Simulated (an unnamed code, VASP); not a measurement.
# AlRu: VASP beside the unnamed code

One calculation is typed for both programs; each brings its own data sets. How far apart do they land? The cell is taken from a series of runs on this material, whose earlier steps may have relaxed, scaled, displaced or heated it; both programs get it as it stands.

Main program and level: unnamed code; plane waves, with VASP 6.6.1 beside it; LDA.

## 1. Starting point

It takes space group Pm-3m (No. 221, cubic). The conventional cell has a = 2.992 Å, b = 2.992 Å, c = 2.992 Å, α = 90.00°, β = 90.00°, γ = 90.00°. Nearest to Al lie 8 Ru at 2.59 Å. Nearest to Ru lie 8 Al at 2.59 Å. Farther neighbours are not listed.

## 2. The unnamed code: single point, LDA

The unnamed code runs on its PAW soft_1 files.

With cell and atoms fixed, the geometry can't cause a difference; cores, projectors, grids and the points listed under the comparison can.

Input file input.yaml:

```yaml
crystal:
  lattice:
    - [2.9916, 0.0, 0.0]
    - [0.0, 2.9916, 0.0]
    - [0.0, 0.0, 2.9916]
  atoms:
    - { symbol: Al, position: [0.0, 0.0, 0.0] }
    - { symbol: Ru, position: [0.5, 0.5, 0.5] }
kpoints:
  mp_grid: { grid: [6, 6, 6] }
hamiltonian:
  xc: lda
  pseudopotentials: { kind: paw, paw: { folder: soft_1 }, xc_functional: pbe }
scf:
  occupations: { method: gaussian, width: 0.1 }
output:
  forces: true
  stress: true
  eigenvalues: true
```

On the command line:

```console
> dft run input.yaml --threads 4 --pin off --max-ram 10240MiB --backend cpu --events-out ev --progress --plain --runs-dir out
```

Numbers of over 12 decimals in the logs are rounded to 6 here.

The log of the run:

```text
Engine: dft, aarch64-unknown-linux-gnu
Pseudopotentials: kind: paw
Pseudopotential: Al, paw, valence charge 3, recommended cutoff 420 eV (normal), soft_1/Al.paw
Pseudopotential: Ru, paw, valence charge 16, recommended cutoff 420 eV (normal), soft_1/Ru.paw
Functional definition: SPW92
  exchange = slater_x
  correlation = pw_c
Crystal: 2 atoms, lattice volume = 26.774 Å³
Basis set: ecut = 420 eV, 485 PW (Γ)
Bands: 14, of which v1, the nominal top of the filled ones, is band 10 counted from 1 (9 counted from 0)
Symmetry: 48 space group operations
Space group: Pm-3m (ITA 221), of the structure as read, at distance tolerance 3.0e-5 Å
k-points: 20 of 216
Non-local potential: Al, projectors of the file, l = 0: 2, l = 1: 2, l = 2: 1
Non-local potential: Ru, projectors of the file, l = 0: 3, l = 1: 2, l = 2: 2, l = 3: 1
PAW form: soft (Blöchl's): semilocal exchange-correlation on the pseudo side does not see the compensation charge
PAW frozen core: Al, regenerated for the run's functional, and the local potential with it (the file was generated under x = pbe(κ = 0.804, μ = 0.219515), c = pbe(β = 0.066725))
PAW frozen core: Ru, regenerated for the run's functional, and the local potential with it (the file was generated under x = pbe(κ = 0.804, μ = 0.219515), c = pbe(β = 0.066725))
PAW one-centre angular grid: Al, 110 points (default); XC on 64 Gauss nodes
PAW one-centre angular grid: Ru, 590 points (default); XC on 64 Gauss nodes
Initial density: superposition of atomic densities (chi_scale 0.1, normalization cell, long waves kept (reshape's long-wave potential 0.00 eV rms))
Initial wavefunctions: pseudopotential atomic-orbital guess
Functional: x = slater, c = lda
SCF iter   1: F=—  HF=-6273.522649 eV  |F-HF|=—  |Δ(HF+E_count)|=         —  Δρ=1.16e-1  dr2=4.34e0  ethr=3.10e-3  ⟨swp⟩=4.8  Hψ=1411  notcnv=0
preconditioner: auto → none  [insulator: Δε(μ)=0.294 eV  Ē_g=8.691 eV  σ=0.100 eV  W_gap=0.52  n_scr=6 (ndim 8)  ℏωp=23.8 eV  f_vac=0.000  D(μ)=2.67/eV (n_scr^D=32)  ε∞_Penn≈8.5]
SCF iter   2: F=—  HF=-6272.609099 eV  |F-HF|=—  |Δ(HF+E_count)|=   9.14e-1  Δρ=3.94e-2  dr2=5.12e-1  ethr=3.10e-3  ⟨swp⟩=2.6  Hψ=680  notcnv=0  defer=6
SCF iter   3: F=—  HF=-6272.483396 eV  |F-HF|=—  |Δ(HF+E_count)|=   1.26e-1  Δρ=6.25e-3  dr2=1.22e-2  ethr=2.69e-3  ⟨swp⟩=2.3  Hψ=425  notcnv=0  defer=6
SCF iter   4: F=—  HF=-6272.480306 eV  |F-HF|=—  |Δ(HF+E_count)|=   3.09e-3  Δρ=6.08e-4  dr2=2.66e-5  ethr=6.40e-5  ⟨swp⟩=1.2  Hψ=421  notcnv=0  defer=5
SCF iter   5: F=—  HF=-6272.480321 eV  |F-HF|=—  |Δ(HF+E_count)|=   1.51e-5  Δρ=8.45e-5  dr2=1.00e-6  ethr=1.40e-7  ⟨swp⟩=2.6  Hψ=454  notcnv=0  defer=5
SCF iter   6: F=-6272.480321 eV  HF=-6272.480321 eV  |F-HF|=7.45e-9  |Δ(HF+E_count)|=   9.85e-8  Δρ=1.06e-5  dr2=1.56e-8  ethr=5.26e-10  ⟨swp⟩=6.5  Hψ=1372  notcnv=0
SCF 1 converged in 6 iterations: F = -6272.480321 eV  dr2 = 1.56e-8
  greatest PAW one-centre occupation: 1.000 electrons in one spin orbital (limit 2), on the Ru atom at site 1 (counted from 0), in its partial waves of l = 0
SCF converged after 6 iterations
Free energy (F): -6272.480321 eV
Harris-Foulkes:  -6272.480321 eV  (|F-HF|=7.45e-9)
Internal energy: -6272.468033 eV  (E = F + TS)
E sigma→0 (E₀):  -6272.474177 eV
Entropy (-TS):   -0.012287 eV (-6.144 meV/atom)
Fermi energy:    15.587289 eV
--- Per-component energies (eV) ---
  E_band       = -126.698483
  E_kinetic    = 487.852636
  E_local      = -1816.923246  (includes V_loc(G=0)·N_el)
  E_nonlocal   = 431.437154
  E_hartree    = 656.310606
  E_xc         = -208.195591
  E_vxc        = -246.273041  (∫ρ·V_xc dr)
  E_paw        = -3828.753799  (= ΣΔE_a)
  E_vpaw       = -295.418474  (= ΣTr[D̂ρ^β])
  E_aug_tail   = 0.000581  (compensation charges beyond the density's cutoff)
  E_ewald      = -1994.823776
  E_core_change = 0.627401  (= ΣΔE_core)
  E_smearing   = -0.012287  (= −TS)
  E_closure    = 0.000000  (closes the sum)
  Σ components = -6272.480321   (vs F -6272.480321, Δ=0.00e0)
--- Forces (eV/Å), atoms counted from 1 ---
  atom   1  Al    -0.00000000    -0.00000000     0.00000000
  atom   2  Ru     0.00000000     0.00000000     0.00000000
  max |Σ_I F_I| component: 1.37e-29 eV/Å
--- Stress (GPa, compression-positive) ---
       -8.219521       0.000000       0.000000
       -0.000000      -8.219521       0.000000
       -0.000000       0.000000      -8.219521
  P = ⅓ Tr σ = -8.2195 GPa (-82.195 kbar)
--- Band table (eV; the first three rows and the last of 20) ---
  k-point 0: bands = [... 6 lower, 12.1428, 15.8874, 15.8874, 15.8874, 21.7365, 21.7365, 21.7365, 26.7059]
  k-point 1: bands = [... 6 lower, 12.3200, 15.3204, 15.3204, 15.9498, 19.8832, 22.7043, 22.7043, 25.6661]
  k-point 2: bands = [... 6 lower, 12.7134, 14.4576, 14.4576, 16.0781, 18.1608, 23.9537, 24.7781, 24.7781]
  k-point 19: bands = [... 6 lower, 11.0967, 17.3316, 17.3316, 18.1896, 19.8350, 19.8350, 19.8350, 24.2723]
```

Run time: 0.28 s. Hardware: 4 threads of Arm Neoverse V2, shared host; peak memory 0.25 GiB.

Reading the cycles: dr2 is the Hartree energy of the density residual (eV), the measure of convergence; HF is the Harris–Foulkes estimate of the energy, which meets the free energy F at convergence.

The run ends at a pressure of -8.22 GPa.

## 3. VASP: single point, LDA

The same cell, functional (in two slightly different forms), mesh and smearing now go to VASP, with its own data sets.

Lines of VASP's logs that name or quote its potential files are left out.

Input file INCAR:

```
SYSTEM = AlRu
PREC = Accurate
ENCUT = 500
EDIFF = 1E-06
NELM = 120
ISMEAR = 0
SIGMA = 0.1
LREAL = .FALSE.
ALGO = Normal
GGA = PW92
NBANDS = 14
LASPH = .TRUE.
LORBIT = 11
LWAVE = .FALSE.
LCHARG = .FALSE.
ISIF = 2
GGA_COMPAT = .FALSE.
```

Input file POSCAR:

```
AlRu
1.0
    2.9916000000      0.0000000000      0.0000000000
    0.0000000000      2.9916000000      0.0000000000
    0.0000000000      0.0000000000      2.9916000000
Al Ru
1 1
Direct
    0.0000000000      0.0000000000      0.0000000000
    0.5000000000      0.5000000000      0.5000000000
```

Input file KPOINTS:

```
Automatic mesh
0
Gamma
6 6 6
0 0 0
```

PAW data sets: Al and Ru_pv (LDA family, release 64).

On the command line:

```console
> mpirun -np 1 vasp_std
```

The log of the run:

```text
[banner, memory and clock lines left out]
running    1 mpi-ranks, on    1 nodes
 distrk:  each k-point on    1 cores,    1 groups
 distr:  one band on    1 cores,    1 groups

 POSCAR found type information on POSCAR AlRu
 POSCAR found :  2 types and       2 ions
|                                                                             |
|               ----> ADVICE to this user running VASP <----                  |
|                                                                             |
|     You enforced a specific xc type in the INCAR file but a different       |
|     [... a line on the potential file left out ...]
|     I HOPE YOU KNOW WHAT YOU ARE DOING!                                     |
|                                                                             |

 LDA part: xc-table for (Slater(with rela. corr.)+PW92), standard interpolation
 POSCAR, INCAR and KPOINTS ok, starting setup
 FFT: planning ... GRIDC
 FFT: planning ... GRID_SOFT
 FFT: planning ... GRID
 WAVECAR not read
 entering main loop
       N       E                     dE             d eps       ncg     rms          rms(c)
DAV:   1     0.104711050126E+03    0.10471E+03   -0.94661E+03   584   0.111E+03
DAV:   2    -0.150513357883E+02   -0.11976E+03   -0.11359E+03   632   0.307E+02
DAV:   3    -0.168187241048E+02   -0.17674E+01   -0.17598E+01   668   0.394E+01
DAV:   4    -0.168325676143E+02   -0.13844E-01   -0.13842E-01   716   0.350E+00
DAV:   5    -0.168327835665E+02   -0.21595E-03   -0.21594E-03   728   0.357E-01    0.122E+01
DAV:   6    -0.162504292252E+02    0.58235E+00   -0.24181E+00   584   0.181E+01    0.221E+00
DAV:   7    -0.161787609329E+02    0.71668E-01   -0.18362E-01   584   0.523E+00    0.202E+00
DAV:   8    -0.161571014109E+02    0.21660E-01   -0.25346E-02   668   0.131E+00    0.192E-01
DAV:   9    -0.161568639145E+02    0.23750E-03   -0.11052E-03   694   0.240E-01    0.128E-01
DAV:  10    -0.161568391698E+02    0.24745E-04   -0.85656E-05   668   0.100E-01    0.197E-02
DAV:  11    -0.161568364613E+02    0.27085E-05   -0.11438E-05   668   0.395E-02    0.597E-03
DAV:  12    -0.161568363202E+02    0.14106E-06   -0.17576E-07   442   0.459E-03
   1 F= -.16156836E+02 E0= -.16150546E+02  d E =-.125806E-01
```

From OUTCAR (step 3):

```text
ion  position               nearest neighbor table
   1  0.000  0.000  0.000-   2 2.59   2 2.59   2 2.59   2 2.59   2 2.59   2 2.59   2 2.59   2 2.59

  LATTYP: Found a simple cubic cell.
 ALAT       =     2.9916000000

 Subroutine GETGRP returns: Found 48 space group operations
 (whereof 48 operations were pure point group operations)

The static configuration has the point symmetry O_h .

 Found     20 irreducible k-points:

   k-points           NKPTS =     20   k-points in BZ     NKDIM =     20   number of bands    NBANDS=     14

   dimension x,y,z NGX =    24 NGY =   24 NGZ =   24
   dimension x,y,z NGXF=    48 NGYF=   48 NGZF=   48

   ENCUT  =  500.0 eV  36.75 Ry    6.06 a.u.   5.45  5.45  5.45*2*pi/ulx,y,z

   NELECT =      17.0000    total number of electrons

 k-points in reciprocal lattice and weights: Automatic mesh
   0.00000000  0.00000000  0.00000000       0.005
   0.16666667  0.00000000  0.00000000       0.028
   0.33333333  0.00000000  0.00000000       0.028
   0.50000000  0.00000000  0.00000000       0.014
   0.16666667  0.16666667  0.00000000       0.056
   0.33333333  0.16666667  0.00000000       0.111
   0.50000000  0.16666667  0.00000000       0.056
   0.33333333  0.33333333  0.00000000       0.056
   0.50000000  0.33333333  0.00000000       0.056
[...]
0.50000000  0.50000000  0.33333333       0.028
   0.50000000  0.50000000  0.50000000       0.005

 average (electrostatic) potential at core
       1 -66.8938       2 -68.4677

 E-fermi :  10.3821

 k-point     1 :       0.0000    0.0000    0.0000
  band No.  band energies     occupation
    ...
      2     -31.0695      2.00000
      3     -31.0695      2.00000
      4       0.8566      2.00000
      5       6.9340      2.00000
      6       6.9340      2.00000
      7      10.6816      0.00002
      8      10.6816      0.00002
      9      10.6816      0.00002
     10      16.5326      0.00000
     11      16.5326      0.00000
    ...

 k-point     2 :       0.1667    0.0000    0.0000
  band No.  band energies     occupation
    ...
      4       1.3818      2.00000
      5       7.0692      2.00000
      6       7.1111      2.00000
      7      10.1132      1.99986
      8      10.1132      1.99986
      9      10.7436      0.00000
     10      14.6818      0.00000
     11      17.5054      0.00000
     12      17.5054      0.00000
     13      20.5057      0.00000
    ...

 k-point     3 :       0.3333    0.0000    0.0000
  band No.  band energies     occupation
    ...
      4       2.8313      2.00000
      5       6.6598      2.00000
      6       7.5044      2.00000
      7       9.2491      2.00000
      8       9.2491      2.00000
      9      10.8713      0.00000
     10      12.9592      0.00000
     11      18.7828      0.00000
     12      19.5939      0.00000
     13      19.5939      0.00000
    ...

  Total       -1.3105355     -1.3105355     -1.3105355      0.0000000      0.0000000     -0.0000000
  in kB      -78.4239629    -78.4239629    -78.4239629      0.0000000      0.0000000     -0.0000000
  external PRESSURE =     -78.4239629 kB  Pullay stress =       0.0000000 kB

  energy-cutoff  :      500.00
  volume of cell :       26.77
      direct lattice vectors                 reciprocal lattice vectors
     2.991600000  0.000000000  0.000000000     0.334269287  0.000000000  0.000000000
     0.000000000  2.991600000  0.000000000     0.000000000  0.334269287  0.000000000
     0.000000000  0.000000000  2.991600000     0.000000000  0.000000000  0.334269287

 POSITION                                       TOTAL-FORCE (eV/Angst)
 -----------------------------------------------------------------------------------
      0.00000      0.00000      0.00000         0.000000      0.000000      0.000000
      1.49580      1.49580      1.49580         0.000000      0.000000      0.000000
 -----------------------------------------------------------------------------------
    total drift:                                0.000000     -0.000000     -0.000000

  FREE ENERGIE OF THE ION-ELECTRON SYSTEM (eV)
  ---------------------------------------------------
  free  energy   TOTEN  =       -16.1568363202 eV

  energy  without entropy=      -16.1442557567  energy(sigma->0) =      -16.15054604

 total charge
# of ion       s       p       d       tot
------------------------------------------
    1        0.396   0.422   0.000   0.818
    2        0.347   6.245   6.203  12.795
--------------------------------------------------
tot          0.743   6.667   6.203  13.613

[... 3 further parts left out ...]
```

The run ends at a pressure of -7.84 GPa.

## 4. Comparison

Known differences besides the potentials themselves: the data sets hold 19 valence electrons in the unnamed code (on its PAW soft_1 files) and 17 in VASP; the cutoff is 420 eV in the unnamed code and 500 eV in VASP; VASP's log shows a relativistic correction to its local exchange, the unnamed code's none. Total energies have different zeros and are not compared.

The two programs side by side:

| quantity | unnamed code | VASP | difference |
| --- | --- | --- | --- |
| pressure (GPa) | -8.22 | -7.84 | -0.38 |

## 5. What came out

| Property | Result |
| --- | --- |
| difference in pressure (single point, LDA) | -0.38 GPa |

**Reading.** The difference in pressure is -0.38 GPa (single point, LDA), within the 1 GPa picked in this series as the mark of a large difference. The data sets hold unlike numbers of valence electrons (19 in the unnamed code and 17 in VASP), so part of the differences may come from the potentials. How closely two codes agree says nothing of how well the functional describes the real material.

[Lines on the potential files, build, host, timing and source positions are cut from VASP's logs without a mark.]

[Logs are printed without paths, hosts, clocks, repeated set-up lines and the standing remarks that a program may print on its own settings, such as how far it seeks lower states.]

[Hosts, paths, dates, database ids (printed as entryN), source tags and the programs' standing remarks are cut or masked in the printed files.]

[VASP runs that did not converge can be left out without a line of their own.]
